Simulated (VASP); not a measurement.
**Converging a slab model of the (1 1 0) face of Rb (space group 229)**

Aim: find which settings matter for a slab model of the (1 1 0) face of Rb (space group 229), and what they cost.

Main program and level: VASP 6.6.1; PBEsol; plane waves and PAW (Rb_pv), in the first sound run; inputs show where later runs differ.

Report form: the programs' logs are mostly left out.

## (1) Starting point

The cell holds 4 atoms: 4 Rb. Its edges and angles: a = 4.854 Å, b = 7.927 Å, c = 27.890 Å, α = 90.0°, β = 90.0°, γ = 144.7°. It derives from Rb. Vacuum lies along c.

## (2) The base run

The base run sets the number that all others are held against.

Input file INCAR:

```
SYSTEM = Rb
PREC = Normal
ENCUT = 350
EDIFF = 1E-06
NELM = 120
ISMEAR = 0
SIGMA = 0.05
LREAL = .FALSE.
ALGO = Normal
GGA = PS
NBANDS = 20
LORBIT = 11
LWAVE = .FALSE.
LCHARG = .FALSE.
KPAR = 4
IDIPOL = 3
LDIPOL = .TRUE.
DIPOL = 0.5 0.5 0.5
LVHAR = .TRUE.
LVACPOTAV = .TRUE.
NEDOS = 1500
```

Input file POSCAR:

```
Rb
1.0
    4.8540723882      0.0000000000      0.0000000000
   -6.4720965176      4.5764633361      0.0000000000
    0.0000000000      0.0000000000     27.8900005257
Rb
4
Direct
    0.0000000000      0.0000000000      0.7131588440
    0.0000000000      0.5000000000      0.5710529480
    0.0000000000      0.0000000000      0.4289470520
    0.0000000000      0.5000000000      0.2868411560
```

Input file KPOINTS:

```
Automatic mesh
0
Gamma
9 9 1
0 0 0
```

Potentials, in the order of the species: Rb_pv (PBE family, release 64).

Command:

```bash
> mpirun -np 4 vasp_std
```

It took 42 s on 4 MPI ranks of AMD EPYC 7R43, shared host; peak memory 1.5 GiB.

The PAW data sets were made with PBE, which is usual practice but a small mismatch for other functionals.

This step gave:

| Quantity | Value |
| --- | --- |
| electronic cycles | 19 |
| electrons | 28 |
| free energy (TOTEN) | -3.767 eV |
| energy at zero smearing | -3.765 eV |
| Fermi energy | -1.559 eV |
| metallic | yes |
| dipole moment | 0, 0, 0 e·Å |
| vacuum levels | 0.711, 0.711 eV |
| work functions of the upper and lower face | 2.270, 2.270 eV |
| highest filled level below the vacuum | 2.270 eV |

Zero at the Fermi level. The planar average of the electrostatic potential by height:

```tsv
height (Å)	planar average of the electrostatic potential (eV)
0	2.28
1	2.28
2	2.27
3	2.27
4	2.25
5	2.15
6	1.73
7	0.644
8	0.595
9	0.993
10	1.88
11	0.926
12	0.669
13	0.997
14	1.86
15	0.926
16	0.668
17	1.00
18	1.87
19	0.923
20	0.578
21	0.709
22	1.81
23	2.17
24	2.25
25	2.27
26	2.27
27	2.28
```

Density of states in the PAW spheres, an atom over height of the layer and energy from the Fermi level.

Ten even steps from '_' (0.000 states/eV) to '@' (0.280 states/eV), each cell a mean:
```
@@@@@@@@
%%####%%
++++++++
++====++
::::::::
..::::..
________
________
________
________
________
________
________
________
________
________
________
________
________
________
________
________
```
Columns: height of the layer (Å) from 8 to 19.9; rows upwards: energy from the Fermi level (eV) from -7.9 to 0.5.

The highest filled level lies 2.27 eV below the vacuum at the upper face.

The map of layer states is cut here 0.5 eV above the Fermi level, so it leaves out the states above that.

## (3) Another mesh, mesh points along a 3, k-mesh 3×3×1

The mesh decides how well the Fermi level or the band edge is found.

INCAR: that of step 2 with these lines changed.

```diff
@@ -14,3 +14,3 @@
 LCHARG = .FALSE.
-KPAR = 4
+NCORE = 4
 IDIPOL = 3
@@ -20,2 +20 @@
 LVACPOTAV = .TRUE.
-NEDOS = 1500
```

POSCAR is that of step 2.

Input file KPOINTS:

```
Automatic mesh
0
Gamma
3 3 1
0 0 0
```

Command:

```bash
> mpirun -np 4 vasp_std
```

It took 8.2 s on 4 MPI ranks; peak memory 0.57 GiB.

Numbers from this step:

| Item | Value |
| --- | --- |
| free energy (TOTEN) | -3.879 eV |
| energy at zero smearing | -3.872 eV |
| Fermi energy | -1.662 eV |
| vacuum levels | 0.682, 0.682 eV |
| work functions of the upper and lower face | 2.344, 2.344 eV |
| highest filled level below the vacuum | 2.344 eV |

Force by atom:

```tsv
atom	x (eV/Å)	y (eV/Å)	z (eV/Å)	size
Rb1	0.0000	0.0000	-0.0436	0.0436
Rb2	0.0000	0.0000	0.0570	0.0570
Rb3	0.0000	0.0000	-0.0570	0.0570
Rb4	0.0000	0.0000	0.0436	0.0436
```

Against the base run its depth below the vacuum changes by +0.07 eV and the energy by -26.8 meV an atom.

## (4) Another mesh, mesh points along a 6, k-mesh 6×6×1

INCAR: that of step 3 with these lines changed.

```diff
@@ -14,3 +14,3 @@
 LCHARG = .FALSE.
-NCORE = 4
+KPAR = 4
 IDIPOL = 3
```

POSCAR is that of step 3.

Input file KPOINTS:

```
Automatic mesh
0
Gamma
6 6 1
0 0 0
```

Command:

```bash
> mpirun -np 4 vasp_std
```

Elapsed: 29 s, on 4 MPI ranks; peak memory 1.3 GiB.

Against the base run its depth below the vacuum changes by +0.08 eV and the energy by +6.6 meV an atom.

## (5) Another mesh, mesh points along a 12, k-mesh 12×12×1

INCAR is that of step 4.

POSCAR is that of step 4.

Input file KPOINTS:

```
Automatic mesh
0
Gamma
12 12 1
0 0 0
```

Command:

```bash
> mpirun -np 4 vasp_std
```

It took 63 s on 4 MPI ranks; peak memory 1.8 GiB.

Against the base run its depth below the vacuum changes by +0.03 eV and the energy by +1.6 meV an atom.

## (6) The series together

Times are for 4 MPI ranks of AMD EPYC 7R43, shared host. The series side by side:

```tsv
no.	mesh points along a	highest filled level below the vacuum (eV)	energy at zero smearing (eV)	time	memory (GiB)
1	3	2.344	-3.872	8.2 s	0.57
2	6	2.351	-3.739	29 s	1.3
3	12	2.296	-3.759	63 s	1.8
```

## (7) Another vacuum, vacuum width 5

Too little vacuum lets the faces of neighbouring images overlap, and too much only costs plane waves.

INCAR is that of step 5.

Input file POSCAR:

```
Rb
1.0
    4.8540723882      0.0000000000      0.0000000000
   -6.4720965176      4.5764633361      0.0000000000
    0.0000000000      0.0000000000     16.8900005424
Rb
4
Direct
    0.0000000000      0.0000000000      0.8519834269
    0.0000000000      0.5000000000      0.6173278090
    0.0000000000      0.0000000000      0.3826721910
    0.0000000000      0.5000000000      0.1480165731
```

Input file KPOINTS:

```
Automatic mesh
0
Gamma
9 9 1
0 0 0
```

Command:

```bash
> mpirun -np 4 vasp_std
```

Elapsed: 17 s, on 4 MPI ranks; peak memory 1 GiB.

This step gave:

| Property | Result |
| --- | --- |
| electronic cycles | 12 |
| free energy (TOTEN) | -4.001 eV |
| energy at zero smearing | -3.999 eV |
| Fermi energy | -1.141 eV |

Force by atom:

```tsv
atom	x (eV/Å)	y (eV/Å)	z (eV/Å)	size
Rb1	0.0000	0.0000	0.0763	0.0763
Rb2	0.0000	0.0000	0.0069	0.0069
Rb3	0.0000	0.0000	-0.0069	0.0069
Rb4	0.0000	0.0000	-0.0763	0.0763
```

The program found no flat vacuum in this gap and printed no vacuum level, so no level below the vacuum can be given.

## (8) Another vacuum, vacuum width 8

INCAR is that of step 7.

Input file POSCAR:

```
Rb
1.0
    4.8540723882      0.0000000000      0.0000000000
   -6.4720965176      4.5764633361      0.0000000000
    0.0000000000      0.0000000000     19.8900005424
Rb
4
Direct
    0.0000000000      0.0000000000      0.7988939220
    0.0000000000      0.5000000000      0.5996313073
    0.0000000000      0.0000000000      0.4003686927
    0.0000000000      0.5000000000      0.2011060780
```

KPOINTS is that of step 7.

Command:

```bash
> mpirun -np 4 vasp_std
```

Elapsed: 26 s, on 4 MPI ranks; peak memory 1.2 GiB.

The program found no flat vacuum in this gap and printed no vacuum level, so no level below the vacuum can be given.

## (9) Another vacuum, vacuum width 24

INCAR is that of step 8.

Input file POSCAR:

```
Rb
1.0
    4.8540723882      0.0000000000      0.0000000000
   -6.4720965176      4.5764633361      0.0000000000
    0.0000000000      0.0000000000     35.8900005424
Rb
4
Direct
    0.0000000000      0.0000000000      0.6656450315
    0.0000000000      0.5000000000      0.5552150105
    0.0000000000      0.0000000000      0.4447849895
    0.0000000000      0.5000000000      0.3343549685
```

KPOINTS is that of step 8.

Command:

```bash
> mpirun -np 4 vasp_std
```

The job ended after 60 s (4 MPI ranks; peak memory 1.9 GiB).

Against the base run its depth below the vacuum changes by +0.01 eV and the energy by -0.0 meV an atom.

## (10) Side by side

Times are for 4 MPI ranks of AMD EPYC 7R43, shared host. The runs compared:

```tsv
no.	vacuum width	electronic cycles	free energy (TOTEN) (eV)	pressure (GPa)	eigenvalues first band	time	memory (GiB)
1	5	12	-4.001	-0.1610	4	17 s	1.0
2	8	16	-3.789	-0.1085	5	26 s	1.2
3	24	21	-3.767	-0.04833	5	60 s	1.9
```

## (11) A lower cutoff, ENCUT 210

A lower cutoff is cheaper, and the test is whether a potential difference survives it better than the total energy.

INCAR: that of step 9 with these lines changed.

```diff
@@ -2,3 +2,3 @@
 PREC = Normal
-ENCUT = 350
+ENCUT = 210
 EDIFF = 1E-06
```

Input file POSCAR:

```
Rb
1.0
    4.8540723882      0.0000000000      0.0000000000
   -6.4720965176      4.5764633361      0.0000000000
    0.0000000000      0.0000000000     27.8900005257
Rb
4
Direct
    0.0000000000      0.0000000000      0.7131588440
    0.0000000000      0.5000000000      0.5710529480
    0.0000000000      0.0000000000      0.4289470520
    0.0000000000      0.5000000000      0.2868411560
```

KPOINTS is that of step 9.

Command:

```bash
> mpirun -np 4 vasp_std
```

Wall time 19 s (4 MPI ranks); peak memory 0.89 GiB; 75 s of CPU time.

Numbers from this step:

```
electronic cycles                          : 20
free energy (TOTEN)                        : -3.764 eV
energy at zero smearing                    : -3.763 eV
Fermi energy                               : -1.559 eV
vacuum levels                              : 0.712, 0.712 eV
work functions of the upper and lower face : 2.271, 2.271 eV
highest filled level below the vacuum      : 2.271 eV
```

Against the base run its depth below the vacuum changes by +0.00 eV and the energy by +0.6 meV an atom.

## (12) A lower cutoff, ENCUT 280

INCAR: that of step 11 with these lines changed.

```diff
@@ -2,3 +2,3 @@
 PREC = Normal
-ENCUT = 210
+ENCUT = 280
 EDIFF = 1E-06
```

POSCAR is that of step 11.

KPOINTS is that of step 11.

Command:

```bash
> mpirun -np 4 vasp_std
```

Wall time 31 s (4 MPI ranks); peak memory 1.1 GiB.

This step gave:

| Property | Result |
| --- | --- |
| free energy (TOTEN) | -3.767 eV |
| energy at zero smearing | -3.765 eV |
| vacuum levels | 0.711, 0.711 eV |
| work functions of the upper and lower face | 2.27, 2.27 eV |
| highest filled level below the vacuum | 2.27 eV |

Against the base run its depth below the vacuum changes by -0.00 eV and the energy by +0.0 meV an atom.

## (13) Another smearing width, SIGMA 0.02

The width trades sharpness at the Fermi level against the mesh needed.

INCAR: that of step 12 with these lines changed.

```diff
@@ -2,3 +2,3 @@
 PREC = Normal
-ENCUT = 280
+ENCUT = 350
 EDIFF = 1E-06
@@ -6,3 +6,3 @@
 ISMEAR = 0
-SIGMA = 0.05
+SIGMA = 0.02
 LREAL = .FALSE.
```

POSCAR is that of step 12.

KPOINTS is that of step 12.

Command:

```bash
> mpirun -np 4 vasp_std
```

It took 42 s on 4 MPI ranks; peak memory 1.5 GiB; 2.7 min of CPU time.

Numbers from this step:

```yaml
free_energy_toten: -3.765 eV
fermi_energy: -1.562 eV
vacuum_levels: 0.713, 0.713 eV
work_functions_of_the_upper_and_lower_face: 2.275, 2.275 eV
highest_filled_level_below_the_vacuum: 2.275 eV
```

Against the base run its depth below the vacuum changes by +0.00 eV and the energy by +0.0 meV an atom.

## (14) Another smearing width, SIGMA 0.4

INCAR: that of step 13 with these lines changed.

```diff
@@ -6,3 +6,3 @@
 ISMEAR = 0
-SIGMA = 0.02
+SIGMA = 0.4
 LREAL = .FALSE.
```

POSCAR is that of step 13.

KPOINTS is that of step 13.

Command:

```bash
> mpirun -np 4 vasp_std
```

It took 44 s on 4 MPI ranks; peak memory 1.5 GiB; 2.8 min of CPU time.

Numbers from this step:

```yaml
free_energy_toten: -3.909 eV
energy_at_zero_smearing: -3.763 eV
fermi_energy: -1.580 eV
vacuum_levels: 0.727, 0.727 eV
work_functions_of_the_upper_and_lower_face: 2.307, 2.307 eV
highest_filled_level_below_the_vacuum: 2.307 eV
```

Against the base run its depth below the vacuum changes by +0.04 eV and the energy by +0.5 meV an atom.

## (15) All levels side by side

Times are for 4 MPI ranks of AMD EPYC 7R43, shared host. The series side by side:

```tsv
no.	run	electronic cycles	cutoff used less the lowest (eV)	free energy (TOTEN) (eV)	pressure (GPa)	highest filled level below the vacuum (eV)	time	memory (GiB)
1	base run	19	140	-3.767	-0.06224	2.270	42 s	1.5
2	series over the cutoff	20	0	-3.764	-0.06199	2.271	19 s	0.89
3	series over the cutoff	20	70	-3.767	-0.06332	2.27	31 s	1.1
4	series over the smearing	20	140	-3.765	-0.06281	2.275	42 s	1.5
5	series over the smearing	20	140	-3.909	-0.04714	2.307	44 s	1.5
```

## (16) Another level, functional LDA, disp none

This step: LDA; plane waves and PAW (Rb_pv) (VASP 6.6.1).

Beside the numerical settings stands the choice of exchange and correlation.

INCAR: that of step 14 with these lines changed.

```diff
@@ -6,6 +6,6 @@
 ISMEAR = 0
-SIGMA = 0.4
+SIGMA = 0.05
 LREAL = .FALSE.
 ALGO = Normal
-GGA = PS
+GGA = CA
 NBANDS = 20
```

POSCAR is that of step 14.

KPOINTS is that of step 14.

Command:

```bash
> mpirun -np 4 vasp_std
```

It took 37 s on 4 MPI ranks; peak memory 1.3 GiB; 2.4 min of CPU time.

The PAW data sets were made with PBE, though LDA sets exist; this is a small mismatch.

Numbers from this step:

| Item | Value |
| --- | --- |
| free energy (TOTEN) | -3.975 eV |
| energy at zero smearing | -3.974 eV |
| Fermi energy | -1.706 eV |
| vacuum levels | 0.697, 0.697 eV |
| work functions of the upper and lower face | 2.403, 2.403 eV |
| highest filled level below the vacuum | 2.403 eV |

Force by atom:

```tsv
atom	x (eV/Å)	y (eV/Å)	z (eV/Å)	size
Rb1	0.0000	0.0000	-0.0539	0.0539
Rb2	0.0000	0.0000	0.0042	0.0042
Rb3	0.0000	0.0000	-0.0042	0.0042
Rb4	0.0000	0.0000	0.0539	0.0539
```

Against the base run its depth below the vacuum changes by +0.13 eV.

## (17) Another level, functional PBE, disp none

This step: PBE; plane waves and PAW (Rb_pv) (VASP 6.6.1).

INCAR: that of step 16 with these lines changed.

```diff
@@ -9,3 +9,3 @@
 ALGO = Normal
-GGA = CA
+GGA = PE
 NBANDS = 20
```

POSCAR is that of step 16.

KPOINTS is that of step 16.

Command:

```bash
> mpirun -np 4 vasp_std
```

Elapsed: 41 s, on 4 MPI ranks; peak memory 1.5 GiB; 2.7 min of CPU time.

Against the base run its depth below the vacuum changes by -0.02 eV.

## (18) Another level, functional RPBE, disp none

This step: RPBE; plane waves and PAW (Rb_pv) (VASP 6.6.1).

INCAR: that of step 17 with these lines changed.

```diff
@@ -9,3 +9,3 @@
 ALGO = Normal
-GGA = PE
+GGA = RP
 NBANDS = 20
```

POSCAR is that of step 17.

KPOINTS is that of step 17.

Command:

```bash
> mpirun -np 4 vasp_std
```

Wall time 40 s (4 MPI ranks); peak memory 1.5 GiB.

Against the base run its depth below the vacuum changes by -0.11 eV.

## (19) Another level, functional optB88-vdW, disp nonlocal

This step: optB88-vdW; plane waves and PAW (Rb_pv) (VASP 6.6.1).

INCAR: that of step 18 with these lines changed.

```diff
@@ -9,3 +9,8 @@
 ALGO = Normal
-GGA = RP
+GGA = BO
+AGGAC = 0
+LUSE_VDW = .TRUE.
+PARAM1 = 0.1833333333
+PARAM2 = 0.22
+LASPH = .TRUE.
 NBANDS = 20
```

POSCAR is that of step 18.

KPOINTS is that of step 18.

Command:

```bash
> mpirun -np 4 vasp_std
```

Wall time 3.5 min (4 MPI ranks); peak memory 3.6 GiB; 14 min of CPU time.

Against the base run its depth below the vacuum changes by +0.16 eV.

## (20) Another level, functional r2SCAN, disp none

This step: r2SCAN; plane waves and PAW (Rb_pv) (VASP 6.6.1).

INCAR: that of step 19 with these lines changed.

```diff
@@ -9,7 +9,3 @@
 ALGO = Normal
-GGA = BO
-AGGAC = 0
-LUSE_VDW = .TRUE.
-PARAM1 = 0.1833333333
-PARAM2 = 0.22
+METAGGA = R2SCAN
 LASPH = .TRUE.
```

POSCAR is that of step 19.

KPOINTS is that of step 19.

Command:

```bash
> mpirun -np 4 vasp_std
```

Wall time 2.7 min (4 MPI ranks); peak memory 1.6 GiB; 11 min of CPU time.

Against the base run its depth below the vacuum changes by -0.04 eV.

## (21) The series together

Times are for 4 MPI ranks of AMD EPYC 7R43, shared host. The runs compared:

```tsv
no.	functional	highest filled level below the vacuum (eV)	time	memory (GiB)
1	LDA	2.403	37 s	1.3
2	PBE	2.248	41 s	1.5
3	RPBE	2.161	40 s	1.5
4	optB88-vdW	2.426	3.5 min	3.6
5	r2SCAN	2.228	2.7 min	1.6
```

## (22) All runs together

This step: slab, study of settings, base PBEsol; plane waves and PAW (VASP 6.6.1).

Derived from the runs above.

This step gave:

| Item | Value |
| --- | --- |
| highest filled level below the vacuum | 2.270 eV |

Energies of other functionals are not comparable and are left out. All runs:

```tsv
change from the base run	level below the vacuum (eV)	shift (eV)	energy change (meV/atom)	core seconds
base	2.27	0	0	168
mesh 3 x 3	2.344	0.074	-26.8	32.8
mesh 6 x 6	2.351	0.081	6.6	116
mesh 12 x 12	2.296	0.026	1.6	252
vacuum 5 A	-	-	-58.4	68.8
vacuum 8 A	-	-	-5.5	104
vacuum 24 A	2.276	0.006	0	240
cutoff 210 eV	2.271	0.001	0.6	77.6
cutoff 280 eV	2.27	0	0	124
smearing 0.02 eV	2.275	0.005	0	168
smearing 0.4 eV	2.307	0.037	0.5	176
LDA	2.403	0.133	-	148
PBE	2.248	-0.022	-	164
RPBE	2.161	-0.109	-	160
optB88-vdW	2.426	0.156	-	832
r2SCAN	2.228	-0.042	-	640
```

## (23) Summary of results

| Property | Result |
| --- | --- |
| highest filled level below the vacuum | 2.27 eV |

The base run puts the highest filled level 2.27 eV below the vacuum at the upper face. Among the meshes tried the largest shift is 0.08 eV (mesh 6 x 6, at 0.69 times the cost). The vacuum widths shift it by about 0.01 eV or less. The lower cutoffs shift it by about 0.01 eV or less. Among the smearing widths the largest shift is 0.04 eV (smearing 0.4 eV, at 1.0 times the cost). With vacuum 5 A and vacuum 8 A no flat vacuum forms, so no level is given there, and the line on vacuum widths holds for the others alone. The functionals span 0.27 eV, from RPBE to optB88-vdW. The program warns that it found no field-free region at its default tolerance, also in runs whose level could not be checked against a flat part of the potential; that adds doubt to those levels. The thickness of the slab was not varied, and the small cell can't reconstruct. Costs come from a shared host, and the base run also writes a finer density of states, so small ratios mean little. All runs hold the atoms as cut and share one family of PAW data sets, so relaxation and each functional's own lattice are left out. LASPH is on in the runs with optB88-vdW and r2SCAN and off in those with LDA, PBE, PBEsol and RPBE, so these rows differ in more than the functional.

[Lines on the potential files, build, host, timing and source positions are cut from VASP's logs without a mark.]

[Logs are printed without paths, hosts, clocks, repeated set-up lines and the standing remarks that a program may print on its own settings, such as how far it seeks lower states.]

[Hosts, paths, dates, database ids (printed as entryN), source tags and the programs' standing remarks are cut or masked in the printed files.]

[Runs that stopped without an error message from VASP are left out.]

[In band tables of VASP the shares of atoms and orbitals are scaled to a sum of 1 inside the atoms' spheres.]
